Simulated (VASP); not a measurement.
# Ba8F15 (a cell with a defect) in VASP: further runs

Runs on Ba8F15 (a cell with a defect). Level: HSE06. Tasks: single point.

Everything below comes from runs of VASP 6.6.1. Logs are shortened: lines on timing, memory, paths and dates and some standing lists are left out, and cuts for length are marked.

### 1 Starting point

The cell holds a defect, 23 atoms: a = 8.833 Å, b = 8.833 Å, c = 8.833 Å, α = 60.00°, β = 60.00°, γ = 60.00°.

The cell was built by a generator and needn't be a form met in nature.

### 2 Single point, HSE06, collinear spin, twin_end start

The input, POSCAR:

```
Ba8F15
1.0
    0.0000000000      6.2459912700      6.2459912700
    6.2459912700      0.0000000000      6.2459912700
    6.2459912700      6.2459912700      0.0000000000
Ba F
8 15
Direct
    0.0001991020      0.0001991020      0.0001991020
    0.0001991020      0.0001991020      0.4994026950
    0.0001991020      0.4994026950      0.0001991020
   -0.0047775810      0.5015925270      0.5015925270
    0.4994026950      0.0001991020      0.0001991020
    0.5015925270     -0.0047775810      0.5015925270
    0.5015925270      0.5015925270     -0.0047775810
    0.5015925270      0.5015925270      0.5015925270
    0.1250000000      0.1250000000      0.1250000000
    0.1267279030      0.1267279030      0.6232720970
    0.3753285590      0.3753285590      0.8746714410
    0.1267279030      0.6232720970      0.1267279030
    0.3753285590      0.8746714410      0.3753285590
    0.1267279030      0.6232720970      0.6232720970
    0.3753285590      0.8746714410      0.8746714410
    0.6232720970      0.1267279030      0.1267279030
    0.8746714410      0.3753285590      0.3753285590
    0.6232720970      0.1267279030      0.6232720970
    0.8746714410      0.3753285590      0.8746714410
    0.6232720970      0.6232720970      0.1267279030
    0.8746714410      0.8746714410      0.3753285590
    0.6250000000      0.6250000000      0.6250000000
    0.8750000000      0.8750000000      0.8750000000
```

The input, INCAR.step1:

```
PREC = Accurate
ENCUT = 520
EDIFF = 1E-5
ISMEAR = -1
SIGMA = 0.01
LREAL = Auto
LASPH = T
NELM = 150
ALGO = Normal
ISIF = 2
LWAVE = T
LCHARG = F
ISPIN = 2
MAGMOM = 0 0 0 0.02 0 0.02 0.02 0.02 0 0.01 0 0.01 0 0.01 0 0.01 0 0.01 0 0.01 0 0.01 0
LORBIT = 11
NUPDOWN = 1.0
NBANDS = 114
GGA = PE
LUSENCCL = F
```

The input, INCAR.step2:

```
PREC = Accurate
ENCUT = 520
EDIFF = 1E-7
ISMEAR = -1
SIGMA = 0.01
LREAL = Auto
LASPH = T
NELM = 150
ALGO = Normal
ISIF = 2
LWAVE = F
LCHARG = F
ISPIN = 2
MAGMOM = 0 0 0 0.02 0 0.02 0.02 0.02 0 0.01 0 0.01 0 0.01 0 0.01 0 0.01 0 0.01 0 0.01 0
LORBIT = 11
NUPDOWN = 1.0
GGA = PE
LHFCALC = T
HFSCREEN = 0.2079
PRECFOCK = Fast
NBANDS = 114
ISTART = 1
LUSENCCL = F
```

The input, KPOINTS:

```
regular mesh
0
Gamma
  1 1 1
```

Potentials or basis: VASP PAW PBE potentials, release 64 (Ba_sv, F).

The run is started by

```
$ cat potpaw_PBE.64/Ba_sv/POTCAR potpaw_PBE.64/F/POTCAR > POTCAR
$ cp INCAR.step1 INCAR
$ mpirun -np 1 vasp_gam > vasp.out
$ cp INCAR.step2 INCAR
$ mpirun -np 1 vasp_gam > vasp.out
```

OUTCAR:

```text
PREC = Accurate
   ENCUT = 520
   EDIFF = 1E-7
   ISMEAR = -1
   LREAL = Auto
   LASPH = T
   NELM = 150
   ISIF = 2
   ISPIN = 2
   LORBIT = 11
   NUPDOWN = 1.0
   GGA = PE
   LHFCALC = T
   HFSCREEN = 0.2079
   PRECFOCK = Fast
   ISTART = 1

 ion  position               nearest neighbor table
   1  0.000  0.000  0.000-   9 2.70  15 2.71  19 2.71  21 2.71  23 2.71  12 2.72  10 2.72  16 2.72
                             5 4.41   2 4.41   3 4.41   6 4.42   6 4.42   7 4.42   4 4.42   7 4.42
   2  0.000  0.000  0.499-   9 2.70  13 2.71  17 2.71  21 2.71  23 2.71  10 2.72  14 2.72  18 2.72
                             5 4.41   1 4.41   3 4.41   4 4.42   6 4.42   8 4.42   8 4.42   4 4.42
   3  0.000  0.499  0.000-   9 2.70  11 2.71  17 2.71  19 2.71  23 2.71  12 2.72  20 2.72  14 2.72
                             5 4.41   1 4.41   2 4.41   4 4.42   7 4.42   8 4.42   8 4.42   4 4.42
   4  0.995  0.502  0.502-  22 2.67  19 2.69  21 2.69  17 2.69  10 2.70  14 2.70  12 2.70   7 4.36
                             8 4.36   6 4.36   3 4.42   2 4.42   1 4.42   1 4.42   2 4.42   3 4.42
   5  0.499  0.000  0.000-   9 2.70  11 2.71  13 2.71  15 2.71  23 2.71  16 2.72  20 2.72  18 2.72
                             3 4.41   1 4.41   2 4.41   6 4.42   7 4.42   8 4.42   8 4.42   6 4.42
   6  0.502  0.995  0.502-  22 2.67  15 2.69  21 2.69  13 2.69  10 2.70  18 2.70  16 2.70   7 4.36
                             8 4.36   4 4.36   5 4.42   2 4.42   1 4.42   1 4.42   5 4.42   2 4.42
   7  0.502  0.502  0.995-  22 2.67  19 2.69  15 2.69  11 2.69  12 2.70  20 2.70  16 2.70   6 4.36
                             8 4.36   4 4.36   5 4.42   3 4.42   1 4.42   1 4.42   5 4.42   3 4.42
   8  0.502  0.502  0.502-  22 2.67  13 2.69  17 2.69  11 2.69  18 2.70  20 2.70  14 2.70   6 4.36
                             7 4.36   4 4.36   3 4.42   5 4.42   2 4.42   5 4.42   2 4.42   3 4.42
   9  0.125  0.125  0.125-   1 2.70   3 2.70   5 2.70   2 2.70
  10  0.127  0.127  0.623-   4 2.70   6 2.70   2 2.72   1 2.72
  11  0.375  0.375  0.875-   8 2.69   7 2.69   3 2.71   5 2.71
  12  0.127  0.623  0.127-   7 2.70   4 2.70   3 2.72   1 2.72
  13  0.375  0.875  0.375-   6 2.69   8 2.69   2 2.71   5 2.71
  14  0.127  0.623  0.623-   4 2.70   8 2.70   3 2.72   2 2.72
  15  0.375  0.875  0.875-   6 2.69   7 2.69   1 2.71   5 2.71
  16  0.623  0.127  0.127-   7 2.70   6 2.70   5 2.72   1 2.72
  17  0.875  0.375  0.375-   4 2.69   8 2.69   2 2.71   3 2.71
  18  0.623  0.127  0.623-   6 2.70   8 2.70   5 2.72   2 2.72
  19  0.875  0.375  0.875-   4 2.69   7 2.69   1 2.71   3 2.71
  20  0.623  0.623  0.127-   7 2.70   8 2.70   3 2.72   5 2.72
  21  0.875  0.875  0.375-   4 2.69   6 2.69   1 2.71   2 2.71
  22  0.625  0.625  0.625-   8 2.67   6 2.67   7 2.67   4 2.67
  23  0.875  0.875  0.875-   2 2.71   3 2.71   5 2.71   1 2.71

  LATTYP: Found a face centered cubic cell.
 ALAT       =    12.4919825400

  Lattice vectors:

 A1 = (   0.0000000000,   6.2459912700,   6.2459912700)
 A2 = (   6.2459912700,   0.0000000000,   6.2459912700)
 A3 = (   6.2459912700,   6.2459912700,   0.0000000000)

Analysis of symmetry for initial positions (statically):
=====================================================================
 Subroutine PRICEL returns:
 Original cell was already a primitive cell.

 Routine SETGRP: Setting up the symmetry group for a
 face centered cubic supercell.

 Subroutine GETGRP returns: Found 24 space group operations
 (whereof  6 operations were pure point group operations)
 out of a pool of 48 trial point group operations.

The static configuration has the point symmetry C_3v.
 The point group associated with its full space group is T_d .

Analysis of symmetry for dynamics (positions and initial velocities):
=====================================================================
 Subroutine PRICEL returns:
 Original cell was already a primitive cell.

 Routine SETGRP: Setting up the symmetry group for a
 face centered cubic supercell.

 Subroutine GETGRP returns: Found 24 space group operations
 (whereof  6 operations were pure point group operations)
 out of a pool of 48 trial point group operations.

The dynamic configuration has the point symmetry C_3v.
 The point group associated with its full space group is T_d .

Analysis of structural, dynamic, and magnetic symmetry:
=====================================================================
[... 126 lines left out ...]
   LASPH  =      T    aspherical Exc in radial PAW
   ENCUT  =  520.0 eV  38.22 Ry    6.18 a.u.  16.42 16.42 16.42*2*pi/ulx,y,z
   NELM   =    150;   NELMIN=  2; NELMDL=  0     # of ELM steps
   EDIFF  = 0.1E-06   stopping-criterion for ELM
   LREAL  =      T    real-space projection
   EDIFFG = 0.1E-05   stopping-criterion for IOM
   NSW    =      0    number of steps for IOM
   IBRION =     -1    ionic relax: 0-MD 1-quasi-New 2-CG
   NFREE  =      0    steps in history (QN), initial steepest desc. (CG)
   ISIF   =      2    stress and relaxation
   ISYM   =      3    0-nonsym 1-usesym 2-fastsym
   POTIM  = 0.5000    time-step for ionic-motion
   TEBEG  =    0.0;   TEEND  =   0.0 temperature during run
   PSTRESS=    0.0 pullay stress
   NELECT =     185.0000    total number of electrons
   NUPDOWN=       1.0000    fix difference up-down
   EMIN   =  10.00;   EMAX   =-10.00  energy-range for DOS
   EFERMI =   0.00;   METHOD = LEGACY
   ISMEAR =    -1;   SIGMA  =   0.01  broadening in eV -4-tet -1-fermi 0-gaus
   EFERMI_NEDOS =   21; number of points for ismear=-14 and -15
   IALGO  =     38    algorithm
   IMIX   =      1    mixing-type and parameters
     AMIX     =   0.40;   BMIX     =  1.00
     AMIX_MAG =   1.60;   BMIX_MAG =  1.00
  volume/ion in A,a.u.               =      21.19       142.99
  Fermi-wavevector in a.u.,A,eV,Ry     =   1.185370  2.240025 19.117583  1.405103
  Thomas-Fermi vector in A             =   2.321565
   LORBIT       =     11    0 simple, 1 ext, 2 COOP (PROOUT), +10 PAW based schemes
   GGA     = PE    functional components
   LHFCALC =     T    Hartree Fock is set to
   PRECFOCK=fast      Normal, Fast or Accurate (Low or Medium for compatibility)
   ENCUT4O =  -1.0   cutoff for four orbital integrals eV
   NKREDX  =     1    reduce k-point grid by
   NKREDY  =     1    reduce k-point grid by
   NKREDZ  =     1    reduce k-point grid by
   AEXX    =    0.2500 exact exchange contribution
   HFSCREEN=    0.2079 screening length (either q_TF or 0.3 A-1)
   HFSCREENC=   0.2079 screening length for correlation (either q_TF or 0.3 A-1)
   ENCUTFOCK=  -1.0 apply spherical cutoff to Coloumb kernel
   IVDW    =     0    specifies the selected vdW correction
   LEPSILON=     F    determine dielectric tensor
   LRPA    =     F    only Hartree local field effects (RPA)
 spin polarized calculation
  energy-cutoff  :      520.00
  volume of cell :      487.34
 maximum number of plane-waves:      6662
 NGX is ok and might be reduce to    70
  NGX = 36; NGY = 36; NGZ = 36

 number of electron     185.0000054 magnetization       1.0000000

 Free energy of the ion-electron system (eV)
  ---------------------------------------------------
  ext. energy  EPLUGINS =         0.00000000
  ---------------------------------------------------
  free energy    TOTEN  =      -153.70132464 eV

  energy without entropy =     -153.70132464  energy(sigma->0) =     -153.70132464

 E-fermi :  -3.5332     XC(G=0):  -7.0772

 val. band max:        2.5506273718   @ k =   0.0000   0.0000   0.0000
 cond. band min:       3.9692696683   @ k =   0.0000   0.0000   0.0000
 fundamental gap:      1.4186422965
 Fermi energy:         2.8534626187

 spin component 1

 k-point     1 :       0.0000    0.0000    0.0000
  band No.  band energies     occupation
      1     -27.9311      1.00000
      2     -27.6939      1.00000
      3     -27.6939      1.00000
      4     -27.6939      1.00000
      5     -27.6802      1.00000
      6     -27.5974      1.00000
[... 96 lines left out ...]
    103       7.2441      0.00000
    104       7.3137      0.00000
 Fermi energy:        -3.5331802713

 spin component 2

 k-point     1 :       0.0000    0.0000    0.0000
  band No.  band energies     occupation
      1     -27.9109      1.00000
      2     -27.6706      1.00000
      3     -27.6706      1.00000
      4     -27.6706      1.00000
      5     -27.6590      1.00000
      6     -27.5803      1.00000
[... 96 lines left out ...]
    103       7.2503      0.00000
    104       7.3151      0.00000
 [bands above 104 left out]

------------------------ aborting loop because EDIFF is reached ----------------------------------------

  FORCE on cell =-STRESS in cart. coord.  units (eV):
  Direction    XX          YY          ZZ          XY          YZ          ZX
  --------------------------------------------------------------------------------------
  -------------------------------------------------------------------------------------
  Total        0.4609930      0.4609930      0.4609930     -0.0000000      0.0000000     -0.0000000
  in kB        1.5155517      1.5155517      1.5155517     -0.0000000      0.0000000     -0.0000000
  external PRESSURE =       1.5155517 kB  Pullay stress =       0.0000000 kB

 VOLUME and BASIS-vectors are now :
 -----------------------------------------------------------------------------
  energy-cutoff  :      520.00
  volume of cell :      487.34
      direct lattice vectors                 reciprocal lattice vectors
     0.000000000  6.245991270  6.245991270    -0.080051345  0.080051345  0.080051345
     6.245991270  0.000000000  6.245991270     0.080051345 -0.080051345  0.080051345
     6.245991270  6.245991270  0.000000000     0.080051345  0.080051345 -0.080051345

 POSITION                                       TOTAL-FORCE (eV/Angst)
 -----------------------------------------------------------------------------------
      0.00249      0.00249      0.00249        -0.000059     -0.000059     -0.000059
      3.12051      3.12051      0.00249         0.000059      0.000059     -0.000059
      3.12051      0.00249      3.12051         0.000059     -0.000059      0.000059
      6.26589      9.34909      9.34909        -0.022737      0.022737      0.022737
      0.00249      3.12051      3.12051        -0.000059      0.000059      0.000059
      9.34909      6.26589      9.34909         0.022737     -0.022737      0.022737
[... 15 lines left out ...]
      7.80749      7.80749      7.80749        -0.000000      0.000000     -0.000000
     10.93048     10.93048     10.93048        -0.000000      0.000000     -0.000000
 -----------------------------------------------------------------------------------
    total drift:                                0.000017      0.000018      0.000018

  FREE ENERGIE OF THE ION-ELECTRON SYSTEM (eV)
  ---------------------------------------------------
  free  energy   TOTEN  =      -153.7013246407 eV

  energy  without entropy=     -153.7013246407  energy(sigma->0) =     -153.70132464

 total charge

# of ion       s       p       d       tot
------------------------------------------
    1        1.995   5.655   0.180   7.830
    2        1.995   5.655   0.180   7.830
    3        1.995   5.655   0.180   7.830
    4        2.003   5.644   0.199   7.845
    5        1.995   5.655   0.180   7.830
    6        2.003   5.644   0.199   7.845
[... 15 lines left out ...]
   22        1.748   4.388   0.000   6.137
   23        1.741   4.396   0.000   6.138
--------------------------------------------------
tot         42.117 111.125   1.516 154.758

 magnetization (x)

# of ion       s       p       d       tot
------------------------------------------
    1        0.002  -0.000  -0.000   0.001
    2        0.002  -0.000  -0.000   0.001
    3        0.002  -0.000  -0.000   0.001
    4        0.011   0.003   0.028   0.042
    5        0.002  -0.000  -0.000   0.001
    6        0.011   0.003   0.028   0.042
[... 15 lines left out ...]
   22        0.006  -0.005   0.000   0.001
   23        0.000  -0.000   0.000   0.000
--------------------------------------------------
tot          0.067   0.021   0.112   0.200
```

Run time: 7.3 min. Hardware: 1 × NVIDIA H100 80GB with 1 thread of Intel Xeon Platinum 8481C at 2.70GHz (Sapphire Rapids), shared host; peak memory 1.6 GiB.

Results:

* Free energy: -153.7013 eV
* Pressure: 0.2 GPa
* Largest force: 0.039 eV/Å
* Net moment: 1.00 μB per cell
* Site moments: Ba +0.00, +0.04; F +0.00 μB
* Valence electrons inside the program's atomic spheres: Ba 7.83, 7.84; F 6.14, 6.13

Forces in eV/Å, atoms in the order of the input:
```
Ba   0.000  0.000  0.000
Ba   0.000  0.000  0.000
Ba   0.000  0.000  0.000
Ba  -0.023  0.023  0.023
Ba   0.000  0.000  0.000
Ba   0.023 -0.023  0.023
Ba   0.023  0.023 -0.023
Ba  -0.023 -0.023 -0.023
F    0.000  0.000  0.000
F    0.000  0.000 -0.031
F    0.000  0.000 -0.012
F    0.000 -0.031  0.000
F    0.000 -0.012  0.000
F    0.031  0.000  0.000
F    0.012  0.000  0.000
F   -0.031  0.000  0.000
F   -0.012  0.000  0.000
F    0.000  0.031  0.000
F    0.000  0.012  0.000
F    0.000  0.000  0.031
F    0.000  0.000  0.012
F    0.000  0.000  0.000
F    0.000  0.000  0.000
```

Caveat: the PAW data sets were made with another functional, which shifts forces and pressure a little; the total moment is fixed, so each spin has its own Fermi level. The run has no spin-orbit coupling, so splittings on Ba are missing.

(Continued in part 2 of 2.)
